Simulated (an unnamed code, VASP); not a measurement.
# Ti12Al10O39 (partly crystallised 71TiO2-29Al2O3 (mol %)) in two plane-wave programs

Wanted: the spread between two codes on one cell, functional and k mesh. The cell is taken from a series of runs on this material, whose earlier steps may have relaxed, scaled, displaced or heated it; both programs get it as it stands.

Main program and level: unnamed code; plane waves, with VASP 6.6.1 beside it; r2SCAN.

## (1) Starting point

The cell holds 122 atoms: 24 Ti, 20 Al and 78 O. Its edges and angles: a = 11.191 Å, b = 11.191 Å, c = 11.191 Å, α = 90.0°, β = 90.0°, γ = 90.0°. As first built, before any earlier steps moved the atoms or strained the cell (in the runner's words): 122 atoms (24 Ti, 20 Al, 78 O) placed at random at 3.34 g/cm^3, melted at 4000 K for 10 ps at fixed volume with the Morse and Coulomb pair potential with partial charges (Pedone, Malavasi, Menziani, Cormack and Segre, J. Phys. Chem. B 110, 11780 (2006)). Quenched from 4000 K to 300 K at 6 K/ps and fixed volume, held 10 ps at zero pressure, then minimised at fixed cell.

## (2) the unnamed code: single point, r2SCAN

The unnamed code runs on its PAW soft_1 files.

With cell and atoms fixed, the geometry can't cause a difference; cores, projectors, grids and the points listed under the comparison can.

The input, input.yaml:

```yaml
crystal:
  lattice:
    - [11.19122, 0.0, 0.0]
    - [0.0, 11.19122, 0.0]
    - [0.0, 0.0, 11.19122]
  atoms:
    - { symbol: Ti, position: [0.64259, 0.2548, 0.02675] }
    - { symbol: Ti, position: [0.01096, 0.90218, 0.3551] }
    - { symbol: Ti, position: [0.59547, 0.30169, 0.31571] }
    - { symbol: Ti, position: [0.83444, 0.48727, 0.63296] }
    - { symbol: Ti, position: [0.76266, 0.06575, 0.37456] }
    - { symbol: Ti, position: [0.13423, 0.85501, 0.8298] }
    - { symbol: Ti, position: [0.3923, 0.88616, 0.48953] }
    - { symbol: Ti, position: [0.25841, 0.59353, 0.86676] }
    - { symbol: Ti, position: [0.95, 0.28921, 0.10652] }
    - { symbol: Ti, position: [0.34006, 0.6443, 0.1611] }
    - { symbol: Ti, position: [0.015, 0.14771, 0.87358] }
    - { symbol: Ti, position: [0.10073, 0.78373, 0.13749] }
    - { symbol: Ti, position: [0.12755, 0.42018, 0.5253] }
    - { symbol: Ti, position: [0.46372, 0.89897, 0.83631] }
    - { symbol: Ti, position: [0.32295, 0.17974, 0.91041] }
    - { symbol: Ti, position: [0.79563, 0.95769, 0.85312] }
    - { symbol: Ti, position: [0.11079, 0.12499, 0.56551] }
    - { symbol: Ti, position: [0.58841, 0.27936, 0.63075] }
    - { symbol: Ti, position: [0.8229, 0.16416, 0.66889] }
    - { symbol: Ti, position: [0.58992, 0.66926, 0.67091] }
    - { symbol: Ti, position: [0.89483, 0.81971, 0.63512] }
    - { symbol: Ti, position: [0.98308, 0.47193, 0.90474] }
    - { symbol: Ti, position: [0.61244, 0.60652, 0.06585] }
    - { symbol: Ti, position: [0.4151, 0.5513, 0.43374] }
    - { symbol: Al, position: [0.87694, 0.31799, 0.4026] }
    - { symbol: Al, position: [0.81847, 0.88127, 0.1507] }
    - { symbol: Al, position: [0.85468, 0.66558, 0.43963] }
    - { symbol: Al, position: [0.34951, 0.38003, 0.67277] }
    - { symbol: Al, position: [0.78538, 0.66907, 0.86814] }
    - { symbol: Al, position: [0.11973, 0.60291, 0.34242] }
[... 86 atom lines left out ...]
    - { symbol: O, position: [0.10224, 0.7858, 0.97521] }
    - { symbol: O, position: [0.20292, 0.13615, 0.26094] }
    - { symbol: O, position: [0.06293, 0.00996, 0.459] }
    - { symbol: O, position: [0.54123, 0.48479, 0.34538] }
    - { symbol: O, position: [0.49873, 0.74951, 0.77884] }
    - { symbol: O, position: [0.02755, 0.98394, 0.84998] }
kpoints:
  mp_grid: { grid: [1, 1, 1] }
hamiltonian:
  xc: r2scan
  pseudopotentials: { kind: paw, paw: { folder: soft_1 } }
scf:
  occupations: { method: fixed }
output:
  forces: true
  stress: true
  populations: true
  dos:
    method: { smearing: { sigma: 0.15 } }
    de: 0.1
    projected: { site_lists: { Al: [Al], O: [O], Ti: [Ti] } }
  eigenvalues: true
  write_density: true
  write_potential: true
  volumetric_format: npy
```

Started as:

```bash
$ dft run input.yaml --threads 4 --pin off --max-ram 15872MiB --backend cpu --events-out ev --progress --plain --runs-dir out
```

Numbers of over 12 decimals in the logs are rounded to 6 here.

Log:

```text
Engine: dft, aarch64-unknown-linux-gnu
Pseudopotentials: kind: paw
Pseudopotential: Ti, paw, valence charge 12, recommended cutoff 500 eV (meta_gga), soft_1/Ti.paw
Pseudopotential: Al, paw, valence charge 3, recommended cutoff 500 eV (meta_gga), soft_1/Al.paw
Pseudopotential: O, paw, valence charge 6, recommended cutoff 500 eV (meta_gga), soft_1/O.paw
Functional definition: r2SCAN
  parameter k0 = 0.174
  parameter k1 = 0.065
  parameter a1 = 4.9479
  exchange = r2scan_x(k0 = k0, k1 = k1, a1 = a1)
  correlation = r2scan_c
Crystal: 122 atoms, lattice volume = 1401.626 Å³
Basis set: ecut = 500 eV, 35585 PW (Γ), exchange–correlation on 360×360×360 points (64 copies of the dense FFT grid, shifted against one another)
Bands: 530, of which v1, the nominal top of the filled ones, is band 408 counted from 1 (407 counted from 0)
Symmetry: 1 space group operations
Space group: P1 (ITA 1), of the structure as read, at distance tolerance 1.1e-4 Å
k-points: 1
Non-local potential: Ti, projectors of the file, l = 0: 3, l = 1: 2, l = 2: 3, l = 3: 1
Non-local potential: Al, projectors of the file, l = 0: 2, l = 1: 2, l = 2: 1
Non-local potential: O, projectors of the file, l = 0: 2, l = 1: 2, l = 2: 1
PAW form: soft (Blöchl's): semilocal exchange-correlation on the pseudo side does not see the compensation charge
PAW frozen core: Ti, regenerated for the run's functional (the file was generated under x = pbe(κ = 0.804, μ = 0.219515), c = pbe(β = 0.066725))
PAW frozen core: Al, regenerated for the run's functional (the file was generated under x = pbe(κ = 0.804, μ = 0.219515), c = pbe(β = 0.066725))
PAW frozen core: O, regenerated for the run's functional (the file was generated under x = pbe(κ = 0.804, μ = 0.219515), c = pbe(β = 0.066725))
PAW one-centre angular grid: Ti, 590 points (default); XC on 160 Gauss nodes
PAW one-centre angular grid: Al, 302 points (default); XC on 160 Gauss nodes
PAW one-centre angular grid: O, 302 points (default); XC on 160 Gauss nodes
Initial density: superposition of atomic densities (chi_scale 0.1, normalization cell, long waves kept (reshape's long-wave potential 0.64 eV rms))
Initial wavefunctions: pseudopotential atomic-orbital guess
Functional: x = r2scan, c = r2scan; τ floored in thin density (d = 2e-4 eV/Å³)
SCF iter   1: F=—  HF=-115465.825901 eV  |F-HF|=—  |Δ(HF+E_count)|=         —  Δρ=8.24e-2  dr2=1.28e2  dr2_τ=1.31e1  ethr=3.10e-3  ⟨swp⟩=4.0  Hψ=1612  notcnv=0  defer=118
preconditioner: auto → Resta (q_TF=auto, 2.493 Å⁻¹)  ε∞=6.0  [insulator: Δε(μ)=0.953 eV  Ē_g=11.085 eV  n_scr=364 (ndim 8)  ℏωp=24.8 eV  f_vac=0.003  ε∞_Penn≈6.0]
SCF iter   2: F=—  HF=-115446.897112 eV  |F-HF|=—  |Δ(HF+E_count)|=    1.89e1  Δρ=4.08e-2  dr2=3.27e1  dr2_τ=1.79e0  ethr=3.10e-3  ⟨swp⟩=2.0  Hψ=927  notcnv=0  defer=117
SCF iter   3: F=—  HF=-115447.315653 eV  |F-HF|=—  |Δ(HF+E_count)|=   4.19e-1  Δρ=2.50e-2  dr2=1.05e1  dr2_τ=8.45e-1  ethr=3.10e-3  ⟨swp⟩=4.0  Hψ=673  notcnv=0  defer=119
SCF iter   4: F=—  HF=-115446.166673 eV  |F-HF|=—  |Δ(HF+E_count)|=    1.15e0  Δρ=1.06e-2  dr2=1.33e0  dr2_τ=1.45e-1  ethr=1.29e-3  ⟨swp⟩=3.0  Hψ=1024  notcnv=0  defer=118
SCF iter   5: F=—  HF=-115446.125643 eV  |F-HF|=—  |Δ(HF+E_count)|=   4.10e-2  Δρ=3.71e-3  dr2=2.17e-1  dr2_τ=2.34e-2  ethr=1.63e-4  ⟨swp⟩=3.0  Hψ=673  notcnv=0  defer=120
SCF iter   6: F=—  HF=-115446.122850 eV  |F-HF|=—  |Δ(HF+E_count)|=   2.79e-3  Δρ=1.60e-3  dr2=4.60e-2  dr2_τ=3.20e-3  ethr=2.66e-5  ⟨swp⟩=3.0  Hψ=667  notcnv=0  defer=120
SCF iter   7: F=—  HF=-115446.128039 eV  |F-HF|=—  |Δ(HF+E_count)|=   5.19e-3  Δρ=9.89e-4  dr2=1.53e-2  dr2_τ=1.33e-3  ethr=5.63e-6  ⟨swp⟩=2.0  Hψ=1013  notcnv=0  defer=120
SCF iter   8: F=—  HF=-115446.127433 eV  |F-HF|=—  |Δ(HF+E_count)|=   6.06e-4  Δρ=3.35e-4  dr2=1.81e-3  dr2_τ=1.59e-4  ethr=1.87e-6  ⟨swp⟩=3.0  Hψ=816  notcnv=0  defer=120
SCF iter   9: F=—  HF=-115446.127563 eV  |F-HF|=—  |Δ(HF+E_count)|=   1.30e-4  Δρ=1.78e-4  dr2=5.05e-4  dr2_τ=4.67e-5  ethr=2.22e-7  ⟨swp⟩=2.0  Hψ=726  notcnv=0  defer=120
SCF iter  10: F=—  HF=-115446.127532 eV  |F-HF|=—  |Δ(HF+E_count)|=   3.09e-5  Δρ=7.53e-5  dr2=9.47e-5  dr2_τ=7.54e-6  ethr=6.19e-8  ⟨swp⟩=2.0  Hψ=682  notcnv=0  defer=119
SCF iter  11: F=—  HF=-115446.132384 eV  |F-HF|=—  |Δ(HF+E_count)|=   4.85e-3  Δρ=3.94e-5  dr2=2.58e-5  dr2_τ=2.17e-6  ethr=1.16e-8  ⟨swp⟩=2.0  Hψ=713  notcnv=0  defer=119
SCF iter  12: F=—  HF=-115446.132383 eV  |F-HF|=—  |Δ(HF+E_count)|=   6.68e-7  Δρ=1.38e-5  dr2=3.77e-6  dr2_τ=2.49e-7  ethr=3.17e-9  ⟨swp⟩=2.0  Hψ=676  notcnv=0  defer=119
SCF iter  13: F=—  HF=-115446.132384 eV  |F-HF|=—  |Δ(HF+E_count)|=   5.23e-7  Δρ=8.34e-6  dr2=1.13e-6  dr2_τ=8.91e-8  ethr=4.62e-10  ⟨swp⟩=2.0  Hψ=679  notcnv=0  defer=119
[...]
atom 112  O      0.01393206     0.00269785    -0.00425835
  atom 113  O      0.02274499    -0.01004248     0.00254893
  atom 114  O     -0.00687746    -0.00816980    -0.00578829
  atom 115  O      0.00139333     0.00076539    -0.00179316
  atom 116  O      0.00425341    -0.01105727     0.00049145
  atom 117  O     -0.00170471     0.00209917    -0.02522792
  atom 118  O     -0.00748103     0.00545741     0.00326454
  atom 119  O     -0.00045152     0.00033356    -0.00483857
  atom 120  O      0.00365465     0.01257640    -0.00873746
  atom 121  O      0.01861955    -0.01281245    -0.00830412
  atom 122  O     -0.03413988    -0.03169531    -0.00945358
  max |Σ_I F_I| component: 7.68e-5 eV/Å
--- Stress (GPa, compression-positive) ---
       -1.275156       1.088883      -0.320623
        1.088867      -0.509367      -1.367613
       -0.320630      -1.367616      -1.503985
  P = ⅓ Tr σ = -1.0962 GPa (-10.962 kbar)
--- Band table (eV) ---
  k-point 0: bands = [... 404 lower, 5.5742, 5.6024, 5.6830, 5.7595, 8.6281, 8.7127, 8.8202, 8.8857, ... 118 higher]
--- Löwdin populations: 122 sites ---
  site symbol       q [e]
     0     Ti     10.4974
     1     Ti     10.5107
     2     Ti     10.4573
     3     Ti     10.4432
     4     Ti     10.4894
     5     Ti     10.4894
     6     Ti     10.4795
     7     Ti     10.5087
     8     Ti     10.4683
     9     Ti     10.4811
    10     Ti     10.5070
    11     Ti     10.4632
    12     Ti     10.4536
    13     Ti     10.4247
    14     Ti     10.4640
    15     Ti     10.5034
    16     Ti     10.4839
    17     Ti     10.4963
    18     Ti     10.4990
    19     Ti     10.5075
    20     Ti     10.4699
    21     Ti     10.5139
    22     Ti     10.4947
    23     Ti     10.4866
[...]
114      O      6.7834
   115      O      6.7998
   116      O      6.6309
   117      O      6.8810
   118      O      6.6339
   119      O      6.7904
   120      O      6.6163
   121      O      6.7042
  spilling = 0.004971 (of n_electrons = 816.000000)
```

Elapsed: 2 min, on 4 threads of Arm Neoverse V1, shared host; peak memory 4.6 GiB.

The column dr2 measures how far the density is from self-consistency, as an energy; F and HF (Harris–Foulkes) agree once it is small.

## (3) VASP: single point, r2SCAN

The same cell, functional and mesh now go to VASP, with its own data sets.

Lines of VASP's logs that name or quote its potential files are left out.

The input, INCAR:

```
SYSTEM = Ti12Al10O39
PREC = Accurate
ENCUT = 660
EDIFF = 1E-06
NELM = 120
ISMEAR = 0
SIGMA = 0.01
LREAL = Auto
ALGO = Normal
METAGGA = R2SCAN
LASPH = .TRUE.
NBANDS = 496
LORBIT = 11
LWAVE = .FALSE.
LCHARG = .FALSE.
ISIF = 2
GGA_COMPAT = .FALSE.
EFERMI = MIDGAP
LMIXTAU = .TRUE.
NCORE = 4
```

The input, POSCAR:

```
Ti12Al10O39
1.0
   11.1912200000      0.0000000000      0.0000000000
    0.0000000000     11.1912200000      0.0000000000
    0.0000000000      0.0000000000     11.1912200000
Ti Al O
24 20 78
Direct
    0.6425900000      0.2548000000      0.0267500000
    0.0109600000      0.9021800000      0.3551000000
    0.5954700000      0.3016900000      0.3157100000
    0.8344400000      0.4872700000      0.6329600000
    0.7626600000      0.0657500000      0.3745600000
    0.1342300000      0.8550100000      0.8298000000
    0.3923000000      0.8861600000      0.4895300000
    0.2584100000      0.5935300000      0.8667600000
    0.9500000000      0.2892100000      0.1065200000
    0.3400600000      0.6443000000      0.1611000000
    0.0150000000      0.1477100000      0.8735800000
    0.1007300000      0.7837300000      0.1374900000
    0.1275500000      0.4201800000      0.5253000000
    0.4637200000      0.8989700000      0.8363100000
    0.3229500000      0.1797400000      0.9104100000
    0.7956300000      0.9576900000      0.8531200000
    0.1107900000      0.1249900000      0.5655100000
    0.5884100000      0.2793600000      0.6307500000
    0.8229000000      0.1641600000      0.6688900000
    0.5899200000      0.6692600000      0.6709100000
    0.8948300000      0.8197100000      0.6351200000
    0.9830800000      0.4719300000      0.9047400000
    0.6124400000      0.6065200000      0.0658500000
    0.4151000000      0.5513000000      0.4337400000
    0.8769400000      0.3179900000      0.4026000000
    0.8184700000      0.8812700000      0.1507000000
    0.8546800000      0.6655800000      0.4396300000
    0.3495100000      0.3800300000      0.6727700000
    0.7853800000      0.6690700000      0.8681400000
    0.1197300000      0.6029100000      0.3424200000
[... 86 atom lines left out ...]
    0.1022400000      0.7858000000      0.9752100000
    0.2029200000      0.1361500000      0.2609400000
    0.0629300000      0.0099600000      0.4590000000
    0.5412300000      0.4847900000      0.3453800000
    0.4987300000      0.7495100000      0.7788400000
    0.0275500000      0.9839400000      0.8499800000
```

The input, KPOINTS:

```
Automatic mesh
0
Gamma
1 1 1
0 0 0
```

PAW data sets: Ti_sv, Al and O (PBE family, release 64).

Started as:

```bash
$ mpirun -np 16 vasp_gam
```

Log:

```text
[banner, memory and clock lines left out]
running   16 mpi-ranks, on    1 nodes
[...]
|                                                                             |
|               ----> ADVICE to this user running VASP <----                  |
|                                                                             |
|     You enforced a specific xc type in the INCAR file but a different       |
|     [... a line on the potential file left out ...]
|     I HOPE YOU KNOW WHAT YOU ARE DOING!                                     |
|                                                                             |

 LDA part: xc-table for (None), standard interpolation
 POSCAR, INCAR and KPOINTS ok, starting setup
[...]
entering main loop
       N       E                     dE             d eps       ncg     rms          rms(c)
DAV:   1     0.159081786818E+05    0.15908E+05   -0.52181E+05   992   0.234E+03
DAV:   2     0.220626110516E+04   -0.13702E+05   -0.13017E+05   992   0.671E+02
DAV:   3    -0.134895196619E+04   -0.35552E+04   -0.33146E+04  1152   0.294E+02
DAV:   4    -0.176737639827E+04   -0.41842E+03   -0.41603E+03  1352   0.111E+02
[...]
DAV:  19    -0.130042456143E+04   -0.27117E-03   -0.10863E-04  1048   0.237E-02    0.854E-03
DAV:  20    -0.130042459105E+04   -0.29619E-04   -0.19220E-05  1112   0.103E-02    0.427E-03
DAV:  21    -0.130042459191E+04   -0.85881E-06   -0.15340E-06   648   0.349E-03
   1 F= -.13004246E+04 E0= -.13004246E+04  d E =0.000000E+00
```

OUTCAR, selected parts (step 3):

```text
  Total       -8.7420647     -2.0245941    -10.3827708      9.4117089    -12.0496268     -2.3733227
  in kB       -9.9929175     -2.3142819    -11.8683829     10.7583773    -13.7737399     -2.7129080
  external PRESSURE =      -8.0585274 kB  Pullay stress =       0.0000000 kB

 POSITION                                       TOTAL-FORCE (eV/Angst)
 -----------------------------------------------------------------------------------
      7.19137      2.85152      0.29937         0.029040      0.043574      0.031477
      0.12266     10.09649      3.97400        -0.043482      0.030026     -0.102148
      6.66404      3.37628      3.53318        -0.069416      0.114285     -0.060910
      9.33840      5.45315      7.08359        -0.027606      0.000290      0.012449
      8.53510      0.73582      4.19178         0.055778     -0.018265      0.013561
      1.50220      9.56861      9.28647        -0.106849      0.018828     -0.088476
[...]
6.95646      1.11509      0.46902        -0.016200     -0.132048      0.021017
      8.01056      7.82378      4.02929         0.012274     -0.012743      0.016287
      3.05811      9.03322      1.73408         0.018272      0.057516     -0.010363
     11.11590      1.87106      7.57780         0.028848      0.018067      0.044208
      9.06858     10.51762      0.08841         0.005999     -0.029291      0.186454
      0.80655     10.53721      2.10731        -0.002971      0.120279     -0.003037
      6.10347      5.69342     10.76416        -0.069371     -0.096586     -0.103442
[...]
-----------------------------------------------------------------------------------
    total drift:                               -0.026367      0.025630     -0.014451

  FREE ENERGIE OF THE ION-ELECTRON SYSTEM (eV)
  ---------------------------------------------------
  free  energy   TOTEN  =     -1300.4245919110 eV

  energy  without entropy=    -1300.4245919110  energy(sigma->0) =    -1300.42459191

[... 3 further parts left out ...]
[key lines of the parts left out:]
E-fermi :   4.4811
```

This run has no spin polarisation, so a moment on Ti, if there is one, isn't seen.

## (4) Side by side

Known differences besides the potentials themselves: VASP keeps PBE cores, the unnamed code makes them for the functional; fixed occupations in the unnamed code, narrow Gaussian smearing in VASP; the cutoff is 500 eV in the unnamed code and 660 eV in VASP (PREC = Accurate, projectors in real space); in our runs with r2SCAN, forces from VASP's data set Ti_sv part from the unnamed code's all-electron ones, so neither program is the reference here. Total energies have different zeros and are not compared.

The two programs side by side:

```tsv
quantity	unnamed code	VASP	difference
pressure (GPa)	-1.10	-0.81	-0.29
gap on the k mesh (eV)	2.869	2.881	-0.012
```

Forces on 7 of the 122 atoms, those with the largest forces and the largest differences (eV/Å; atoms numbered as in POSCAR):

```tsv
atom	unnamed code x, y, z	VASP x, y, z
Ti11	0.007, -0.012, -0.001	-0.193, 0.027, -0.035
O49	-0.022, 0.002, -0.003	0.061, -0.053, 0.202
O74	0.007, -0.002, -0.002	0.125, -0.116, -0.096
O79	-0.008, -0.004, 0.021	0.006, -0.029, 0.186
O85	-0.009, -0.002, -0.012	-0.050, 0.047, -0.166
O100	-0.016, -0.010, 0.011	-0.095, -0.113, 0.109
O101	0.015, 0.014, 0.003	0.106, 0.139, -0.051
```

The forces differ by 56 meV/Å r.m.s., where the r.m.s. force is 0.011 eV/Å in the unnamed code and 0.057 eV/Å in VASP: the atoms lie near their places of rest in the unnamed code, so a percentage would say little (all taken over all components). A gap on the mesh is an upper bound, since the band edges may lie between its points.

## (5) Summary of results

```
r.m.s. force difference (single point, r2SCAN) : 56 meV/Å
```

In words: The r.m.s. force difference is 56 meV/Å (single point, r2SCAN), beyond the 12 meV/Å picked in this series as the mark of a large difference. What causes the difference of the single point, r2SCAN pair stays open here. How closely two codes agree says nothing of how well the functional describes the real material.

[Lines on the potential files, build, host, timing and source positions are cut from VASP's logs without a mark.]

[Logs are printed without paths, hosts, clocks, repeated set-up lines and the standing remarks that a program may print on its own settings, such as how far it seeks lower states.]

[Hosts, paths, dates, database ids (printed as entryN), source tags and the programs' standing remarks are cut or masked in the printed files.]

[VASP runs that did not converge can be left out without a line of their own.]
